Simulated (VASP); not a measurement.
# LiAl16O24 (a cell with a defect) in VASP: a series of runs, part 2 of 4

VASP 6.6.1.

### Step 3. Single point, PBE

INCAR reads:

```
ALGO = Normal ; EDIFF = 1E-6
ENCUT = 520 ; GGA = PE
ISIF = 2 ; ISMEAR = -1
LASPH = True ; LCHARG = False
LREAL = Auto ; LWAVE = False
NBANDS = 124 ; NELECT = 194.0
NELM = 80 ; PREC = Accurate
SIGMA = 0.01
```

KPOINTS reads:

```
k-points
0
Gamma
  1 1 1
```

POSCAR reads:

```
LiAl16O24
1.0
    2.4039417600      1.3879164200      4.3742070900
   -4.8078835200      2.7758328500      8.7484141900
    0.0000000000     -5.5516656900      8.7484141900
Al O Li
16 24 1
Direct
    0.6667266994      0.3313786063      0.3344160066
    0.8582072737      0.4338141470      0.4303425379
    0.1414478019      0.0669932223      0.0696986385
    0.3327549246      0.1692326260      0.1659534766
    0.6470561778      0.3255103819      0.8228743300
    0.8527320636      0.4313993300      0.9223378229
    0.1470975873      0.0695830140      0.5775946209
    0.3523466127      0.1753746973      0.6773149945
    0.6458268470      0.8254744901      0.3230618836
    0.8536437582      0.9237069406      0.4275022107
    0.1457735844      0.5772108672      0.0725063458
    0.3539088650      0.6752693913      0.1769929951
    0.6463165544      0.8245984475      0.8220846022
    0.8522996136      0.9263676050      0.9242876710
    0.1474177328      0.5745653352      0.5756960622
    0.3533378922      0.6762923152      0.6779404226
    0.4367849273      0.0301927026      0.3744991995
    0.9269588652      0.1332393973      0.2745793382
    0.0724871880      0.3675790348      0.2255561372
    0.7355610894      0.2116054345      0.0405870222
    0.2640386415      0.2891179849      0.4594597806
    0.5628499092      0.4706146302      0.1255394553
    0.4447779514      0.0222633867      0.8765498911
    0.9449426931      0.1296217743      0.7730532430
    0.0546789566      0.3712758685      0.7270209343
    0.7520155882      0.2179039831      0.5369723750
    0.2474849605      0.2829047443      0.9631888010
    0.5548938698      0.4785774010      0.6235043131
    0.4530400633      0.5273977449      0.3787978555
    0.9495077231      0.6296403731      0.2728881023
    0.0500823225      0.8711928448      0.2271234957
    0.7493444448      0.7145405835      0.0348379259
    0.2502753261      0.7862944092      0.4651462552
    0.5464541369      0.9733733184      0.1212806182
    0.4454826215      0.5228648391      0.8804747941
    0.9452755989      0.6296112397      0.7730600779
    0.0544098447      0.8712588597      0.7269438388
    0.7499952119      0.7172143351      0.5343241705
    0.2496005495      0.7836210208      0.9657073700
    0.5541566220      0.9779896522      0.6195634263
    0.5001853730      0.2508735767      0.2494051824
```

Potentials or basis: VASP PAW PBE potentials, release 64 (Al, O, Li_sv).

On the command line:

```
cat potpaw_PBE.64/Al/POTCAR potpaw_PBE.64/O/POTCAR potpaw_PBE.64/Li_sv/POTCAR > POTCAR
mpirun -np 1 vasp_gam > vasp.out
```

Wall time 2.5 min (1 thread of Intel Xeon Platinum 8259CL at 2.50GHz (Skylake/Cascade Lake), shared host); peak memory 0.51 GiB.

Results (log left out):

* Free energy: -307.8770 eV
* Largest force: 0.019 eV/Å

Forces in eV/Å, atoms in the order of the input:
```
Al   0.000  0.014 -0.001
Al  -0.012 -0.007  0.000
Al   0.010  0.008  0.002
Al  -0.003  0.001 -0.004
Al   0.007  0.001 -0.012
Al   0.003  0.005  0.002
Al  -0.002 -0.010 -0.009
Al   0.000 -0.003  0.010
Al   0.001 -0.001 -0.013
Al   0.011 -0.004  0.010
Al  -0.006  0.005 -0.007
Al  -0.005  0.002  0.012
Al  -0.001 -0.006 -0.008
Al   0.000 -0.008  0.006
Al  -0.002  0.004 -0.012
Al   0.002  0.006  0.006
O   -0.008  0.000 -0.007
O    0.008  0.005  0.007
O   -0.008 -0.002 -0.005
O    0.010  0.008  0.000
O   -0.010 -0.006  0.002
O    0.006  0.005  0.009
O   -0.008 -0.003  0.001
O   -0.004  0.001  0.001
O    0.002 -0.002 -0.002
O    0.012 -0.001  0.008
O   -0.010  0.003 -0.007
O    0.007  0.006 -0.004
O   -0.005  0.000  0.006
O    0.005 -0.006  0.002
O   -0.001  0.003 -0.003
O   -0.001 -0.008 -0.006
O   -0.001  0.006  0.005
O    0.007  0.000 -0.001
O    0.001 -0.002  0.004
O   -0.002 -0.004 -0.001
O   -0.004  0.008  0.006
O    0.000 -0.002 -0.003
O    0.001  0.007  0.007
O   -0.003 -0.001  0.000
Li   0.005 -0.018  0.000
```

Levels at points of the mesh, in eV from the Fermi level:
```csv
k point,band 93,band 94,band 95,band 96,band 97,band 98,band 99,band 100,band 101,band 102
"(0.00, 0.00, 0.00)",-0.61,-0.54,-0.54,-0.33,-0.31,5.45,8.29,8.54,8.64,8.67
```

Caveat: the k points lie up to 1.22 Å⁻¹ apart; the cell carries a net charge on a neutralising background, which shifts energy and pressure; the cell is charged against a uniform background, so pressure and absolute levels hang on convention.

### Step 4. Single point, PBE

INCAR reads:

```
PREC = Accurate
ENCUT = 520
EDIFF = 1E-6
ISMEAR = -1
SIGMA = 0.01
LREAL = Auto
LASPH = T
NELM = 80
ALGO = Normal
ISIF = 2
LWAVE = F
LCHARG = T
GGA = PE
LELF = T
LVHAR = T
NBANDS = 124
NELECT = 194.0
```

KPOINTS reads:

```
Automatic mesh
0
Gamma
  1 1 1
```

POSCAR reads:

```
LiAl16O24
1.0
    2.4039417600      1.3879164200      4.3742070900
   -4.8078835200      2.7758328500      8.7484141900
    0.0000000000     -5.5516656900      8.7484141900
Al O Li
16 24 1
Direct
    0.6442335831      0.3231103680      0.3275346254
    0.8522980050      0.4276274077      0.4256076885
    0.1456352584      0.0735162734      0.0757306863
    0.3512044385      0.1729201659      0.1816955379
    0.6399615047      0.3203143711      0.8173613988
    0.8313335507      0.4165684195      0.9195218289
    0.1446488751      0.0727460368      0.5749176131
    0.3507111258      0.1749123325      0.6766585631
    0.6458077213      0.8262754565      0.3248734338
    0.8518083786      0.9285290948      0.4265534943
    0.1653742722      0.5848715152      0.0816899392
    0.3564956736      0.6809933775      0.1840926749
    0.6454795507      0.8282593017      0.8198240491
    0.8507926330      0.9278234219      0.9257235730
    0.1442767130      0.5736769212      0.5757663448
    0.3521374161      0.6780973013      0.6740076358
    0.4437049103      0.0236669134      0.3799235841
    0.9439677123      0.1310920702      0.2731879128
    0.0615100450      0.3761263264      0.2208934548
    0.7459608821      0.2137617335      0.0332160128
    0.2476721431      0.2854710190      0.4648732850
    0.5709409187      0.4761928419      0.1178512983
    0.4435005375      0.0236096533      0.8798973861
    0.9431416914      0.1271454882      0.7726413481
    0.0449531775      0.3718852200      0.7236672177
    0.7480682687      0.2163514457      0.5339321294
    0.2340296868      0.2912122832      0.9619257652
    0.5484974416      0.4777436674      0.6215089964
    0.4480447683      0.5235175766      0.3798868835
    0.9515666352      0.6294134954      0.2777043325
    0.0533306734      0.8741292952      0.2288212945
    0.7625132477      0.7100199962      0.0394637391
    0.2484111505      0.7849100176      0.4675054426
    0.5530178106      0.9776552592      0.1215820840
    0.4254855491      0.5250760484      0.8835754885
    0.9350722752      0.6251162863      0.7805395226
    0.0525820293      0.8701754355      0.7282650373
    0.7487644760      0.7157482451      0.5365742767
    0.2505349236      0.7875719845      0.9681983788
    0.5528074205      0.9775662875      0.6215815761
    0.9981472645      0.5002088511      0.0012727961
```

On the command line:

```
cat potpaw_PBE.64/Al/POTCAR potpaw_PBE.64/O/POTCAR potpaw_PBE.64/Li_sv/POTCAR > POTCAR
mpirun -np 1 vasp_gam > vasp.out
```

Wall time 3 min (1 thread of Intel Xeon Platinum 8259CL at 2.50GHz (Skylake/Cascade Lake), shared host); peak memory 0.52 GiB.

The run converged. Its results:

| Property | Result |
| --- | --- |
| Free energy | -307.8771 eV |
| Largest force | 0.018 eV/Å |

Forces on the atoms (eV/Å):
```
Al  -0.002 -0.007 -0.008
Al  -0.003 -0.002  0.009
Al   0.004 -0.003 -0.016
Al   0.004 -0.001  0.006
Al   0.009  0.004 -0.006
Al  -0.001 -0.005 -0.006
Al   0.002  0.002 -0.006
Al  -0.002  0.002  0.006
Al   0.000  0.001 -0.006
Al   0.000 -0.001  0.007
Al  -0.001 -0.007  0.005
Al  -0.008 -0.004  0.005
Al  -0.004 -0.001 -0.007
Al  -0.002  0.005  0.015
Al   0.001  0.003 -0.012
Al   0.000  0.009  0.009
O   -0.002 -0.001  0.000
O   -0.004  0.001  0.000
O    0.000 -0.002  0.005
O   -0.003 -0.004 -0.001
O    0.001  0.007  0.003
O    0.000 -0.012 -0.003
O   -0.005 -0.004  0.003
O   -0.003  0.001 -0.001
O    0.005  0.005  0.000
O   -0.002 -0.005 -0.003
O    0.010  0.001 -0.006
O    0.002 -0.005  0.000
O   -0.001  0.002  0.003
O   -0.002 -0.004  0.000
O    0.001  0.002  0.001
O   -0.010 -0.003  0.006
O    0.000  0.002  0.000
O    0.005  0.001 -0.003
O    0.001  0.011  0.007
O    0.001  0.000 -0.005
O    0.003 -0.003  0.000
O    0.004 -0.006  0.004
O    0.002  0.003 -0.001
O    0.002  0.001  0.000
Li  -0.001  0.017 -0.006
```

Levels at points of the mesh, in eV from the Fermi level:
| k point | band 94 | band 95 | band 96 | band 97 | band 98 | band 99 | band 100 | band 101 |
| --- | --- | --- | --- | --- | --- | --- | --- | --- |
| (0.00, 0.00, 0.00) | -0.53 | -0.53 | -0.33 | -0.31 | 5.46 | 8.30 | 8.55 | 8.65 |

Caveat: the k points lie up to 1.22 Å⁻¹ apart; the cell carries a net charge on a neutralising background, which shifts energy and pressure; the cell is charged against a uniform background, so pressure and absolute levels hang on convention.

### Step 5. Single point, PBE

INCAR reads:

```
SYSTEM = LiAl16O24
ALGO     = Normal         ! electronic algorithm
EDIFF    = 1E-7           ! SCF threshold, eV
ENCUT    = 520            ! plane-wave cutoff, eV
GGA      = PE             ! functional
ISIF     = 2              ! what is computed and relaxed
ISMEAR   = -1             ! smearing method
LASPH    = .True.         ! aspherical terms in the spheres
LCHARG   = .True.         ! write CHGCAR
LELF     = .True.         ! ELF
LREAL    = Auto         
LVHAR    = .True.       
LWAVE    = .False.        ! write WAVECAR
NBANDS   = 124            ! bands
NELECT   = 194.0        
NELM     = 60             ! most SCF steps
PREC     = Accurate       ! precision mode
SIGMA    = 0.01           ! smearing width, eV
```

KPOINTS reads:

```
k-points
0
Gamma
  1 1 1
  0 0 0
```

POSCAR reads:

```
LiAl16O24
1.0
    2.4039417600      1.3879164200      4.3742070900
   -4.8078835200      2.7758328500      8.7484141900
    0.0000000000     -5.5516656900      8.7484141900
Al O Li
16 24 1
Direct
    0.6654945122      0.3312459718      0.3343613097
    0.8569749544      0.4336814466      0.4302879442
    0.1402156886      0.0668604694      0.0696439890
    0.3315228045      0.1690998775      0.1658988474
    0.6458239383      0.3253777111      0.8228196802
    0.8514998011      0.4312666731      0.9222831561
    0.1458655083      0.0694503486      0.5775399443
    0.3511145471      0.1752419581      0.6772603465
    0.6445946400      0.8253417448      0.3230072402
    0.8524115118      0.9235742945      0.4274475324
    0.1445414439      0.5770780847      0.0724517236
    0.3526767658      0.6751366566      0.1769383170
    0.6450844000      0.8244657574      0.8220299310
    0.8510674281      0.9262349041      0.9242330173
    0.1461855236      0.5744326944      0.5756413679
    0.3521056850      0.6761595922      0.6778857878
    0.4355527938      0.0300599108      0.3744445862
    0.9257267582      0.1331066382      0.2745246620
    0.0712550771      0.3674463094      0.2255014436
    0.7343290062      0.2114727113      0.0405323729
    0.2628064125      0.2889852269      0.4594051882
    0.5616177257      0.4704819272      0.1254847988
    0.4435458990      0.0221306337      0.8764952445
    0.9437106111      0.1294890662      0.7729985370
    0.0534468129      0.3711431481      0.7269663336
    0.7507835253      0.2177712636      0.5369176705
    0.2462526663      0.2827720477      0.9631341937
    0.5536617151      0.4784447270      0.6234496039
    0.4518079784      0.5272650754      0.3787431640
    0.9482756423      0.6295076418      0.2728334901
    0.0488501184      0.8710601707      0.2270688453
    0.7481124135      0.7144078382      0.0347832991
    0.2490430642      0.7861617292      0.4650916780
    0.5452219437      0.9732406743      0.1212259456
    0.4442504424      0.5227321294      0.8804201789
    0.9440434519      0.6294785356      0.7730054087
    0.0531776653      0.8711261396      0.7268891779
    0.7487630426      0.7170815874      0.5342695893
    0.2483684628      0.7834882654      0.9656527305
    0.5529245063      0.9778569492      0.6195087449
    0.4989532354      0.2507407914      0.2493505537
```

On the command line:

```
cat potpaw_PBE.64/Al/POTCAR potpaw_PBE.64/O/POTCAR potpaw_PBE.64/Li_sv/POTCAR > POTCAR
mpirun -np 1 vasp_gam > vasp.out
```

Wall time 3.1 min (1 thread of Intel Xeon Platinum 8259CL at 2.50GHz (Skylake/Cascade Lake), shared host); peak memory 0.52 GiB.

It converged, with:

* Free energy: -307.8770 eV
* Largest force: 0.020 eV/Å

Forces in eV/Å, atoms in the order of the input:
```
Al  -0.001  0.012  0.000
Al  -0.013 -0.008 -0.001
Al   0.011  0.007  0.002
Al  -0.003  0.001 -0.002
Al   0.007  0.002 -0.012
Al   0.001  0.005  0.002
Al  -0.002 -0.010 -0.009
Al   0.000 -0.002  0.010
Al   0.001 -0.001 -0.013
Al   0.011 -0.004  0.009
Al  -0.005  0.005 -0.007
Al  -0.006  0.001  0.011
Al   0.001 -0.007 -0.007
Al   0.000 -0.005  0.006
Al  -0.002  0.005 -0.011
Al   0.002  0.004  0.007
O   -0.007  0.000 -0.007
O    0.008  0.005  0.007
O   -0.008 -0.002 -0.005
O    0.009  0.008  0.000
O   -0.011 -0.005  0.000
O    0.007  0.005  0.008
O   -0.007 -0.004  0.002
O   -0.003  0.002  0.001
O    0.001 -0.002 -0.003
O    0.011 -0.003  0.008
O   -0.011  0.002 -0.005
O    0.007  0.004 -0.004
O   -0.005  0.000  0.006
O    0.004 -0.004  0.002
O   -0.001  0.002 -0.004
O    0.000 -0.007 -0.006
O    0.000  0.007  0.005
O    0.008  0.001 -0.001
O    0.000 -0.002  0.002
O   -0.003 -0.005  0.000
O   -0.005  0.007  0.005
O    0.000 -0.002 -0.002
O    0.000  0.005  0.007
O   -0.003  0.000 -0.001
Li   0.006 -0.018  0.002
```

Levels at points of the mesh, in eV from the Fermi level:
```tsv
k point	band 95	band 96	band 97	band 98	band 99	band 100
(0.00, 0.00, 0.00)	-0.52	-0.32	-0.30	5.46	8.31	8.56
```

Caveat: the k points lie up to 1.22 Å⁻¹ apart; the cell carries a net charge on a neutralising background, which shifts energy and pressure; the cell is charged against a uniform background, so pressure and absolute levels hang on convention.

[end of part 2 of 4]
